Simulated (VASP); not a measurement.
# MgZn2 (Fd-3m) in VASP: settings compared, part 2 of 2

VASP 6.6.1. The steps go on from the part before.

**4. Relaxation of cell and atoms, LDA**

INCAR reads:

```
ALGO = Normal
EDIFF = 1E-7
EDIFFG = -0.005
ENCUT = 600
IBRION = 2
ISIF = 3
ISMEAR = 1
LASPH = T
LCHARG = F
LREAL = F
LWAVE = F
NELM = 60
NSW = 100
PREC = Accurate
SIGMA = 0.1
```

KPOINTS reads:

```
k-points
0
Gamma
  6 6 6
```

POSCAR reads:

```
MgZn2
1.0
    5.1506360000      0.0000000000      0.0000000000
    2.5753180000      4.4605816216      0.0000000000
    2.5753180000      1.4868605405      4.2054766836
Mg Zn
2 4
Direct
    0.7500000000      0.7500000000      0.7500000000
    0.5000000000      0.5000000000      0.5000000000
    0.1250000000      0.1250000000      0.1250000000
    0.6250000000      0.1250000000      0.1250000000
    0.1250000000      0.1250000000      0.6250000000
    0.1250000000      0.6250000000      0.1250000000
```

Potentials or basis: VASP PAW LDA potentials, release 64 (Mg, Zn).

Run with:

```sh
$ cat potpaw_LDA.64/Mg/POTCAR potpaw_LDA.64/Zn/POTCAR > POTCAR
$ mpirun -np 1 vasp_std > vasp.out
```

OUTCAR:

```text
EDIFF = 1E-7
   EDIFFG = -0.005
   ENCUT = 600
   IBRION = 2
   ISIF = 3
   ISMEAR = 1
   LASPH = T
   LREAL = F
   NELM = 60
   NSW = 100
   PREC = Accurate

 ion  position               nearest neighbor table
   1  0.750  0.750  0.750-   5 3.02   4 3.02   3 3.02   6 3.02   3 3.02   4 3.02   5 3.02   5 3.02
                             6 3.02   6 3.02   4 3.02   3 3.02   2 3.15   2 3.15   2 3.15   2 3.15
   2  0.500  0.500  0.500-   5 3.02   3 3.02   4 3.02   6 3.02   4 3.02   3 3.02   5 3.02   5 3.02
                             6 3.02   6 3.02   3 3.02   4 3.02   1 3.15   1 3.15   1 3.15   1 3.15
   3  0.125  0.125  0.125-   6 2.58   6 2.58   5 2.58   5 2.58   4 2.58   4 2.58   2 3.02   1 3.02
                             2 3.02   1 3.02   2 3.02   1 3.02
   4  0.625  0.125  0.125-   6 2.58   6 2.58   5 2.58   5 2.58   3 2.58   3 2.58   1 3.02   2 3.02
                             1 3.02   2 3.02   1 3.02   2 3.02
   5  0.125  0.125  0.625-   3 2.58   3 2.58   4 2.58   4 2.58   6 2.58   6 2.58   1 3.02   2 3.02
                             2 3.02   1 3.02   1 3.02   2 3.02
   6  0.125  0.625  0.125-   3 2.58   3 2.58   4 2.58   4 2.58   5 2.58   5 2.58   2 3.02   1 3.02
                             1 3.02   2 3.02   2 3.02   1 3.02

  LATTYP: Found a face centered cubic cell.
 ALAT       =     7.2840992860

  Lattice vectors:

 A1 = (   5.1506360000,   0.0000000000,   0.0000000000)
 A2 = (   2.5753180000,   4.4605816216,   0.0000000000)
 A3 = (   2.5753180000,   1.4868605405,   4.2054766836)

Analysis of symmetry for initial positions (statically):
=====================================================================
 Subroutine PRICEL returns:
 Original cell was already a primitive cell.

 Routine SETGRP: Setting up the symmetry group for a
 face centered cubic supercell.

 Subroutine GETGRP returns: Found 48 space group operations
 (whereof 24 operations were pure point group operations)
 out of a pool of 48 trial point group operations.

The static configuration has the point symmetry T_d .
 The point group associated with its full space group is O_h .

Analysis of symmetry for dynamics (positions and initial velocities):
=====================================================================
 Subroutine PRICEL returns:
 Original cell was already a primitive cell.

 Routine SETGRP: Setting up the symmetry group for a
 face centered cubic supercell.

 Subroutine GETGRP returns: Found 48 space group operations
 (whereof 24 operations were pure point group operations)
 out of a pool of 48 trial point group operations.

The dynamic configuration has the point symmetry T_d .
 The point group associated with its full space group is O_h .

 Subroutine INISYM returns: Found 48 space group operations
 (whereof 24 operations are pure point group operations),
 and found     1 'primitive' translations

----------------------------------------------------------------------------------------

                                     Primitive cell

  volume of cell :      96.6201

  direct lattice vectors                    reciprocal lattice vectors
     5.150636000  0.000000000  0.000000000     0.194150781 -0.112093005 -0.079261724
     2.575318000  4.460581622  0.000000000     0.000000000  0.224186011 -0.079261724
     2.575318000  1.486860540  4.205476684     0.000000000  0.000000000  0.237785173

  length of vectors
     5.150636000  5.150636000  5.150636000     0.237785173  0.237785173  0.237785173

  position of ions in fractional coordinates (direct lattice)
     0.750000000  0.750000000  0.750000000
     0.500000000  0.500000000  0.500000000
     0.125000000  0.125000000  0.125000000
     0.625000000  0.125000000  0.125000000
     0.125000000  0.125000000  0.625000000
[... 34 lines left out ...]

 Found     16 irreducible k-points:

 Following reciprocal coordinates:
            Coordinates               Weight
  0.000000  0.000000  0.000000      1.000000
  0.166667  0.000000 -0.000000      8.000000
  0.333333  0.000000  0.000000      8.000000
  0.500000  0.000000 -0.000000      4.000000
  0.166667  0.166667 -0.000000      6.000000
  0.333333  0.166667 -0.000000     24.000000
[... 8 lines left out ...]
 -0.333333  0.333333  0.166667     24.000000
 -0.333333  0.500000  0.166667     12.000000
   k-points           NKPTS =     16   k-points in BZ     NKDIM =     16   number of bands    NBANDS=     31
   number of dos      NEDOS =    301   number of ions     NIONS =      6
   total plane-waves  NPLWV =  74088
   dimension x,y,z NGX =    42 NGY =   42 NGZ =   42
   dimension x,y,z NGXF=    84 NGYF=   84 NGZF=   84
   ions per type =               2   4
   NGX,Y,Z   is equivalent  to a cutoff of  13.56, 13.56, 13.56 a.u.
   NGXF,Y,Z  is equivalent  to a cutoff of  27.11, 27.11, 27.11 a.u.
 SYSTEM =  unknown system
   PREC   = accura    normal or accurate (medium, high low for compatibility)
   ISTART =      0    job   : 0-new  1-cont  2-samecut
   ICHARG =      2    charge: 1-file 2-atom 10-const
   ISPIN  =      1    spin polarized calculation?
   LNONCOLLINEAR =      F non collinear calculations
   LSORBIT =      F    spin-orbit coupling
   LASPH  =      T    aspherical Exc in radial PAW
   ENCUT  =  600.0 eV  44.10 Ry    6.64 a.u.  10.29 10.29 10.29*2*pi/ulx,y,z
   NELM   =     60;   NELMIN=  2; NELMDL= -5     # of ELM steps
   EDIFF  = 0.1E-06   stopping-criterion for ELM
   LREAL  =      F    real-space projection
   EDIFFG = -.5E-02   stopping-criterion for IOM
   NSW    =    100    number of steps for IOM
   IBRION =      2    ionic relax: 0-MD 1-quasi-New 2-CG
   NFREE  =      1    steps in history (QN), initial steepest desc. (CG)
   ISIF   =      3    stress and relaxation
   ISYM   =      2    0-nonsym 1-usesym 2-fastsym
   POTIM  = 0.5000    time-step for ionic-motion
   TEBEG  =    0.0;   TEEND  =   0.0 temperature during run
   PSTRESS=    0.0 pullay stress
   NELECT =      52.0000    total number of electrons
   NUPDOWN=      -1.0000    fix difference up-down
   EMIN   =  10.00;   EMAX   =-10.00  energy-range for DOS
   EFERMI =   0.00;   METHOD = LEGACY
   ISMEAR =     1;   SIGMA  =   0.10  broadening in eV -4-tet -1-fermi 0-gaus
   EFERMI_NEDOS =   21; number of points for ismear=-14 and -15
   IALGO  =     38    algorithm
   IMIX   =      4    mixing-type and parameters
     AMIX     =   0.40;   BMIX     =  1.00
     AMIX_MAG =   1.60;   BMIX_MAG =  1.00
  volume/ion in A,a.u.               =      16.10       108.67
  Fermi-wavevector in a.u.,A,eV,Ry     =   1.331640  2.516434 24.126727  1.773264
  Thomas-Fermi vector in A             =   2.460635
   LORBIT       =      0    0 simple, 1 ext, 2 COOP (PROOUT), +10 PAW based schemes
   GGA     = CA    functional components
   LHFCALC =     F    Hartree Fock is set to
   AEXX    =    0.0000 exact exchange contribution
   IVDW    =     0    specifies the selected vdW correction
   LEPSILON=     F    determine dielectric tensor
   LRPA    =     F    only Hartree local field effects (RPA)
 conjugate gradient relaxation of ions
 non-spin polarized calculation
 Methfessel and Paxton  Order N= 1 SIGMA  =   0.10
  energy-cutoff  :      600.00
  volume of cell :       96.62
 maximum number of plane-waves:      3250
 NGX is ok and might be reduce to    42
   NGX = 21   NGY = 21   NGZ = 21

--------------------------------------- Ionic step        1  -------------------------------------------

 number of electron      51.9999994 magnetization

 Free energy of the ion-electron system (eV)
  ---------------------------------------------------
  ext. energy  EPLUGINS =         0.00000000
  ---------------------------------------------------
  free energy    TOTEN  =       -12.26509348 eV

  energy without entropy =      -12.26136383  energy(sigma->0) =      -12.26385027

------------------------ aborting loop because EDIFF is reached ----------------------------------------

  FORCE on cell =-STRESS in cart. coord.  units (eV):
  Direction    XX          YY          ZZ          XY          YZ          ZX
  --------------------------------------------------------------------------------------
  -------------------------------------------------------------------------------------
  Total       -2.5649471     -2.5649471     -2.5649471      0.0000000      0.0000000      0.0000000
  in kB      -42.5325503    -42.5325503    -42.5325503      0.0000000      0.0000000      0.0000000
  external PRESSURE =     -42.5325503 kB  Pullay stress =       0.0000000 kB
[... 67 lines left out ...]
--------------------------------------- Ionic step        3  -------------------------------------------

 number of electron      51.9999978 magnetization

 Free energy of the ion-electron system (eV)
  ---------------------------------------------------
  ext. energy  EPLUGINS =         0.00000000
  ---------------------------------------------------
  free energy    TOTEN  =       -12.34225923 eV

  energy without entropy =      -12.33788016  energy(sigma->0) =      -12.34079954

 E-fermi :   3.8852     XC(G=0): -11.2502

 val. band max:        3.8784323562   @ k =   0.1667   0.0000  -0.0000
 cond. band min:       3.9275915308   @ k =   0.5000   0.1667  -0.0000
 fundamental gap:      0.0491591746
 Fermi energy:         3.8851711620

 k-point     1 :       0.0000    0.0000    0.0000
  band No.  band energies     occupation
      1      -6.7970      2.00000
      2      -5.2287      2.00000
      3      -5.0083      2.00000
      4      -5.0083      2.00000
      5      -5.0083      2.00000
      6      -4.7281      2.00000
[... 566 lines left out ...]
  FREE ENERGIE OF THE ION-ELECTRON SYSTEM (eV)
  ---------------------------------------------------
  free  energy   TOTEN  =       -12.3422592282 eV

  energy  without entropy=      -12.3378801550  energy(sigma->0) =      -12.34079954

 reached required accuracy - stopping structural energy minimisation
```

OSZICAR:

```text
N       E                     dE             d eps       ncg     rms          rms(c)
DAV:   1     0.311097723319E+03    0.31110E+03   -0.27381E+04   992   0.251E+03
DAV:   2     0.558456893926E+01   -0.30551E+03   -0.30027E+03   992   0.439E+02
[... 26 lines left out ...]
DAV:   1    -0.123517161024E+02   -0.97907E-02   -0.11576E-01  1118   0.527E+00    0.686E-01
DAV:   2    -0.123434405086E+02    0.82756E-02   -0.41360E-02  1132   0.358E+00    0.229E-01
DAV:   3    -0.123426206066E+02    0.81990E-03   -0.10770E-03  1156   0.453E-01    0.123E-01
DAV:   4    -0.123422591792E+02    0.36143E-03   -0.10398E-04  1283   0.128E-01    0.784E-03
DAV:   5    -0.123422597960E+02   -0.61682E-06   -0.17829E-05  1020   0.261E-02    0.514E-03
DAV:   6    -0.123422592754E+02    0.52065E-06   -0.27701E-06  1243   0.172E-02    0.165E-03
DAV:   7    -0.123422592282E+02    0.47198E-07   -0.68486E-07  1018   0.794E-03
   3 F= -.12342259E+02 E0= -.12340800E+02  d E =-.771657E-01
```

It took 1.7 min on 1 thread of Oxide Virtual Turin-like, shared host; peak memory 0.21 GiB.

What came out:

- Free energy: -12.3423 eV
- Relaxed volume: 15.18 Å³/atom
- Relaxed cell: a = 5.050 Å, b = 5.050 Å, c = 5.050 Å, α = 60.00°, β = 60.00°, γ = 60.00°
- Space group after relaxing (to 0.05 Å): Fd-3m (No. 227)
- Energy gained by relaxing: 12.9 meV/atom
- Ionic steps: 3
- Pressure after relaxing: 0.0 GPa
- Band gap on the k mesh: zero (band 26 reaches 4.67 eV, above the bottom of band 27 at 2.29 eV)

The path:
| step | energy change (eV) | largest force (eV/Å) | pressure (GPa) | volume (Å³) |
| --- | --- | --- | --- | --- |
| 1 | 0.0000 | 0.0000 | -4.25 | 96.62 |
| 2 | -0.0768 | 0.0000 | 0.29 | 90.76 |
| 3 | -0.0772 | 0.0000 | 0.00 | 91.09 |

Final structure:
```xyz
6
Lattice="5.0504 0.0000 0.0000 2.5252 4.3737 0.0000 2.5252 1.4579 4.1236" Properties=species:S:1:pos:R:3 pbc="T T T"
Mg    7.5755    4.3737    3.0927
Mg    5.0504    2.9158    2.0618
Zn    1.2626    0.7290    0.5155
Zn    3.7878    0.7290    0.5155
Zn    2.5252    1.4579    2.5773
Zn    2.5252    2.9158    0.5155
```

Levels at points of the mesh, in eV from the Fermi level:
| k point | band 23 | band 24 | band 25 | band 26 | band 27 | band 28 | band 29 | band 30 |
| --- | --- | --- | --- | --- | --- | --- | --- | --- |
| (0.00, 0.00, 0.00) | -1.77 | -1.77 | -1.77 | -0.12 | -0.12 | -0.12 | 0.91 | 0.91 |
| (0.50, 0.00, 0.00) | -2.94 | -1.72 | -1.72 | -1.59 | -1.59 | 0.90 | 3.62 | 3.62 |
| (0.50, 0.50, 0.00) | -3.79 | -3.79 | -3.32 | -3.32 | 4.47 | 4.47 | 5.09 | 5.09 |

**5. Summary**

```csv
level,potentials or basis,gap on the mesh (eV),pressure (GPa),relaxed volume (Å³/atom)
PBEsol+D3(BJ),"VASP PAW PBE potentials, release 64 (Mg, Zn)",none,0.0,15.19
BLYP+D3(BJ),"VASP PAW PBE potentials, release 64 (Mg, Zn)",none,0.0,15.41
LDA,"VASP PAW LDA potentials, release 64 (Mg, Zn)",none,0.0,15.18
```

Alike in all rows: task relaxation of cell and atoms; no spin polarisation; cell relaxed; k mesh 6 × 6 × 6; cutoff (eV) 600; smearing methfessel-paxton 0.1 eV.

Caveats: the PAW data sets were made with another functional, which shifts forces and pressure a little (some runs); pairwise dispersion overbinds metals, which lowers pressure and volume (some runs).

Absolute energies hang on the potentials; compare differences alone.
